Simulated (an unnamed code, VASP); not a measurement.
# CaS (Oldhamite) in two plane-wave programs, part 2 of 2

Aim: how closely do two programs agree when they are given the same cell, functional and k mesh?

VASP 6.6.1 and the unnamed code.

So far: Starting point; VASP: band structure, HSE06; the unnamed code: band structure, HSE06.

## (4) Side by side

Known differences besides the PAW data sets themselves: exact exchange at q = 0 is treated differently, which shows on coarse meshes; VASP keeps PBE cores, the unnamed code makes them for the functional; the cutoff is 420 eV in the unnamed code and 350 eV in VASP; VASP takes a coarser grid for exact exchange (PRECFOCK = Fast). Total energies have different zeros and are not compared.

Both answers:

| quantity | unnamed code | VASP | difference |
| --- | --- | --- | --- |
| gap over the path points (eV) | 3.425 | 3.417 | +0.007 |

Levels at points of the path, from each program's valence-band top (eV; 3 filled, then empty):

| k (reciprocal lattice) | unnamed code | VASP |
| --- | --- | --- |
| 0.000 0.000 0.000 | 0.00 0.00 0.00 5.22 5.50 5.50 | 0.00 0.00 0.00 5.22 5.50 5.50 |
| 0.500 0.000 0.500 | -2.55 -0.91 -0.91 3.42 7.15 7.16 | -2.55 -0.91 -0.91 3.42 7.15 7.17 |
| 0.500 0.222 0.722 | -2.09 -1.84 -1.66 5.71 6.62 7.38 | -2.09 -1.84 -1.66 5.72 6.62 7.38 |
| 0.403 0.347 0.750 | -2.25 -2.03 -1.16 4.94 7.69 7.81 | -2.25 -2.03 -1.17 4.94 7.70 7.82 |
| 0.125 0.125 0.250 | -1.45 -0.56 -0.47 5.58 5.92 6.09 | -1.45 -0.56 -0.47 5.58 5.92 6.09 |
| 0.278 0.278 0.278 | -2.23 -0.79 -0.79 5.53 6.60 6.60 | -2.24 -0.80 -0.80 5.54 6.61 6.61 |
| 0.556 0.389 0.556 | -3.08 -1.51 -1.20 6.17 7.22 7.88 | -3.08 -1.51 -1.21 6.17 7.23 7.90 |
| 0.583 0.250 0.667 | -2.23 -2.01 -1.22 5.04 7.50 7.71 | -2.23 -2.02 -1.22 5.04 7.51 7.72 |
| 0.500 0.306 0.694 | -2.31 -1.89 -1.45 6.19 6.25 7.67 | -2.32 -1.89 -1.45 6.20 6.26 7.68 |
| 0.486 0.486 0.528 | -3.37 -1.24 -1.22 6.22 7.64 7.91 | -3.38 -1.25 -1.23 6.22 7.65 7.93 |

Among the levels compared (up to four filled and three empty ones at each point), filled levels agree within 6 meV and empty ones within 15 meV.

## (5) VASP: band structure, PBE0

Levels along a path test the potential and the projectors away from the mesh points.

INCAR reads:

```
SYSTEM = CaS
PREC = Accurate
ENCUT = 350
EDIFF = 1E-06
NELM = 100
ISMEAR = 0
SIGMA = 0.03
LREAL = .FALSE.
ALGO = Normal
LHFCALC = .TRUE.
AEXX = 0.25
GGA = PE
LASPH = .TRUE.
NBANDS = 14
PRECFOCK = Fast
HFRCUT = -1
LORBIT = 11
LWAVE = .FALSE.
LCHARG = .FALSE.
KPAR = 4
```

POSCAR reads:

```
CaS
1.0
    0.0000000000      2.8451500000      2.8451500000
    2.8451500000      0.0000000000      2.8451500000
    2.8451500000      2.8451500000      0.0000000000
Ca S
1 1
Direct
    0.0000000000      0.0000000000      0.0000000000
    0.5000000000      0.5000000000      0.5000000000
```

KPOINTS reads:

```
Automatic mesh
0
Gamma
4 4 4
0 0 0
```

KPOINTS_OPT reads:

```
Line mode
10
Line-mode
Reciprocal
  0.00000000   0.00000000   0.00000000 GAMMA
  0.50000000   0.00000000   0.50000000 X

  0.50000000   0.00000000   0.50000000 X
  0.50000000   0.25000000   0.75000000 W

  0.50000000   0.25000000   0.75000000 W
  0.37500000   0.37500000   0.75000000 K

  0.37500000   0.37500000   0.75000000 K
  0.00000000   0.00000000   0.00000000 GAMMA

  0.00000000   0.00000000   0.00000000 GAMMA
  0.50000000   0.50000000   0.50000000 L

  0.50000000   0.50000000   0.50000000 L
  0.62500000   0.25000000   0.62500000 U

  0.62500000   0.25000000   0.62500000 U
  0.50000000   0.25000000   0.75000000 W

  0.50000000   0.25000000   0.75000000 W
  0.50000000   0.50000000   0.50000000 L

  0.50000000   0.50000000   0.50000000 L
  0.37500000   0.37500000   0.75000000 K

  0.62500000   0.25000000   0.62500000 U
  0.50000000   0.00000000   0.50000000 X
```

Potentials, in the order of the species: Ca_sv and S (PBE family, release 64).

Command:

```
mpirun -np 4 vasp_std
```

Numbers of over 12 decimals in the logs are rounded to 6 here.

Log:

```text
[banner, memory and clock lines left out]
running    4 mpi-ranks, on    1 nodes
[...]
LDA part: xc-table for (Slater+PW92), standard interpolation
 found WAVECAR, reading the header
 POSCAR, INCAR and KPOINTS ok, starting setup
[...]
HFRCUT set to (new)   8.894993
 reading WAVECAR
 the WAVECAR file was read successfully
 initial charge from wavefunction
 entering main loop
       N       E                     dE             d eps       ncg     rms          rms(c)
DAV:   1    -0.122031108542E+02   -0.12203E+02   -0.59286E-01   254   0.698E+00    0.251E+00
DAV:   2    -0.122121990622E+02   -0.90882E-02   -0.37933E-02   274   0.160E+00    0.186E+00
DAV:   3    -0.122075319894E+02    0.46671E-02   -0.56139E-03   266   0.484E-01    0.120E+00
DAV:   4    -0.122068412768E+02    0.69071E-03   -0.17829E-03   280   0.238E-01    0.755E-01
[...]
DAV:   9    -0.122065227222E+02    0.35029E-05   -0.14153E-06   242   0.107E-02    0.262E-02
DAV:  10    -0.122065215989E+02    0.11233E-05   -0.58337E-07   184   0.699E-03    0.129E-02
DAV:  11    -0.122065212776E+02    0.32128E-06   -0.28954E-07   154   0.479E-03
   1 F= -.12206521E+02 E0= -.12206521E+02  d E =-.956917E-33
 Start KPOINTS_OPT (optional k-point list driver)
k-point batch [1-8\100]
       N       E                     dE             ncg
DAV:   1    -0.750127287823E+03   -0.22357E+04      224
DAV:   2    -0.166959826035E+04   -0.91947E+03      290
DAV:   3    -0.172827647060E+04   -0.58678E+02      284
DAV:   4    -0.172994311047E+04   -0.16666E+01      320
DAV:   5    -0.172997442208E+04   -0.31312E-01      294
DAV:   6    -0.172997491355E+04   -0.49146E-03      314
DAV:   7    -0.172997492326E+04   -0.97179E-05      272
DAV:   8    -0.172997492340E+04   -0.13171E-06      178
[...]
k-point batch [97-100\100]
       N       E                     dE             ncg
DAV:   1     0.143785331253E+04   -0.24569E+04      112
DAV:   2     0.101446531050E+04   -0.42339E+03      148
DAV:   3     0.990758576518E+03   -0.23707E+02      148
DAV:   4     0.990028133039E+03   -0.73044E+00      168
DAV:   5     0.990016631115E+03   -0.11502E-01      136
DAV:   6     0.990016517970E+03   -0.11315E-03      168
DAV:   7     0.990016516227E+03   -0.17428E-05      104
DAV:   8     0.990016516185E+03   -0.41981E-07      104
```

From OUTCAR (step 5):

```text
 POSITION                                       TOTAL-FORCE (eV/Angst)
 -----------------------------------------------------------------------------------
      0.00000      0.00000      0.00000         0.000000     -0.000000     -0.000000
      2.84515      2.84515      2.84515        -0.000000      0.000000      0.000000
 -----------------------------------------------------------------------------------
    total drift:                                0.000000      0.000000      0.000000

  FREE ENERGIE OF THE ION-ELECTRON SYSTEM (eV)
  ---------------------------------------------------
  free  energy   TOTEN  =       -12.2065212776 eV

  energy  without entropy=      -12.2065212776  energy(sigma->0) =      -12.20652128

[... 2 parts as in an earlier step ...]

[... 1 further part left out ...]
[key lines of the parts left out:]
E-fermi :   1.9986
```

The k-mesh is coarse for unscreened exact exchange, which converges slowly with it.

## (6) the unnamed code: band structure, PBE0

The same cell, functional, mesh and smearing now go to the unnamed code, which takes its cutoff from its data sets.

input.yaml reads:

```yaml
crystal:
  lattice:
    - [0.0, 2.84515, 2.84515]
    - [2.84515, 0.0, 2.84515]
    - [2.84515, 2.84515, 0.0]
  atoms:
    - { symbol: Ca, position: [0.0, 0.0, 0.0] }
    - { symbol: S, position: [0.5, 0.5, 0.5] }
hamiltonian:
  xc: pbe0
  pseudopotentials: { kind: paw }
kpoints:
  mp_grid: { grid: [4, 4, 4] }
  band_path:
    path:
      - [0.0, 0.0, 0.0]
      - [0.5, 0.0, 0.5]
      - [0.5, 0.22222, 0.72222]
      - [0.40278, 0.34722, 0.75]
      - [0.125, 0.125, 0.25]
      - [0.27778, 0.27778, 0.27778]
      - [0.55556, 0.38889, 0.55556]
      - [0.58333, 0.25, 0.66667]
      - [0.5, 0.30556, 0.69444]
      - [0.48611, 0.48611, 0.52778]
      - [0.625, 0.25, 0.625]
      - [0.5, 0.0, 0.5]
    npoints: 1
scf:
  occupations: { method: gaussian, width: 0.03 }
  n_extra_bands: 7
output:
  forces: true
  stress: true
  eigenvalues: true
```

Command:

```
dft run input.yaml --threads 4 --pin off --max-ram 9216MiB --backend cpu --events-out ev --progress --plain --runs-dir out
```

Log:

```text
[...]
Crystal: 2 atoms, lattice volume = 46.062 Å³
Basis set: ecut = 420 eV, 893 PW (Γ), exchange–correlation on 54×54×54 points (8 copies of the dense FFT grid, shifted against one another)
Bands: 15, of which v1, the nominal top of the filled ones, is band 8 counted from 1 (7 counted from 0)
Symmetry: 48 space group operations
[...]
k-points: 8 of 64
[...]
--- Band table (eV; the first three rows and the last of 8) ---
  k-point 0: bands = [... 4 lower, -7.5660, 4.9998, 4.9998, 4.9998, 10.8975, 11.2129, 11.2129, 11.2129, ... 3 higher]
  k-point 1: bands = [... 4 lower, -7.1359, 3.0015, 4.2950, 4.2950, 11.1797, 12.1327, 12.1327, 13.2521, ... 3 higher]
  k-point 2: bands = [... 4 lower, -6.6478, 1.5510, 3.7525, 3.7525, 11.8905, 13.4127, 13.6526, 13.6526, ... 3 higher]
  k-point 7: bands = [... 4 lower, -6.7231, 2.9933, 2.9933, 3.2922, 11.8828, 11.8828, 13.1028, 13.8464, ... 3 higher]
[key lines of the parts left out:]
Free energy (F): -2725.238380 eV
Fermi energy:    7.056656 eV
P = ⅓ Tr σ = 0.2834 GPa (2.834 kbar)
```

Elapsed: 11 s, on 4 threads of Arm Neoverse V1, shared host; peak memory 0.54 GiB; 39 s of CPU time.

## (7) Differences

Both answers:

| quantity | unnamed code | VASP | difference |
| --- | --- | --- | --- |
| gap over the path points (eV) | 4.114 | 4.111 | +0.002 |

Levels at points of the path, from each program's valence-band top (eV; 3 filled, then empty):

| k (reciprocal lattice) | unnamed code | VASP |
| --- | --- | --- |
| 0.000 0.000 0.000 | 0.00 0.00 0.00 5.90 6.21 6.21 | 0.00 0.00 0.00 5.90 6.22 6.22 |
| 0.500 0.000 0.500 | -2.60 -0.92 -0.92 4.11 7.86 7.88 | -2.60 -0.93 -0.93 4.11 7.86 7.89 |
| 0.500 0.222 0.722 | -2.13 -1.87 -1.69 6.43 7.34 8.09 | -2.13 -1.87 -1.69 6.43 7.34 8.10 |
| 0.403 0.347 0.750 | -2.30 -2.06 -1.18 5.64 8.42 8.53 | -2.29 -2.06 -1.19 5.64 8.43 8.54 |
| 0.125 0.125 0.250 | -1.48 -0.57 -0.46 6.29 6.64 6.78 | -1.48 -0.58 -0.46 6.30 6.64 6.79 |
| 0.278 0.278 0.278 | -2.27 -0.81 -0.81 6.23 7.32 7.32 | -2.27 -0.81 -0.81 6.24 7.33 7.33 |
| 0.556 0.389 0.556 | -3.13 -1.54 -1.23 6.88 7.94 8.62 | -3.14 -1.54 -1.23 6.88 7.95 8.63 |
| 0.583 0.250 0.667 | -2.28 -2.05 -1.24 5.75 8.22 8.44 | -2.27 -2.05 -1.24 5.74 8.23 8.45 |
| 0.500 0.306 0.694 | -2.36 -1.93 -1.47 6.91 6.97 8.39 | -2.36 -1.93 -1.47 6.91 6.97 8.40 |
| 0.486 0.486 0.528 | -3.43 -1.27 -1.25 6.90 8.37 8.65 | -3.43 -1.28 -1.25 6.91 8.38 8.66 |

Among the levels compared (up to four filled and three empty ones at each point), filled levels agree within 9 meV and empty ones within 16 meV.

## (8) Results

```yaml
difference_in_gap_over_the_path_points_band_structure_hse06: 0.0073 eV
difference_in_gap_over_the_path_points_band_structure_pbe0: 0.0025 eV
```

What this shows: The difference in gap over the path points is 0.0073 eV (band structure, HSE06), within the 0.08 eV picked in this series as the mark of a large difference. Differences of this kind measure data sets and numerical settings, not the functional's error against experiment.

[Lines on the potential files, build, host, timing and source positions are cut from VASP's logs without a mark.]

[Logs are printed without paths, hosts, clocks, repeated set-up lines and the standing remarks that a program may print on its own settings, such as how far it seeks lower states.]

[Hosts, paths, dates, database ids (printed as entryN), source tags and the programs' standing remarks are cut or masked in the printed files.]
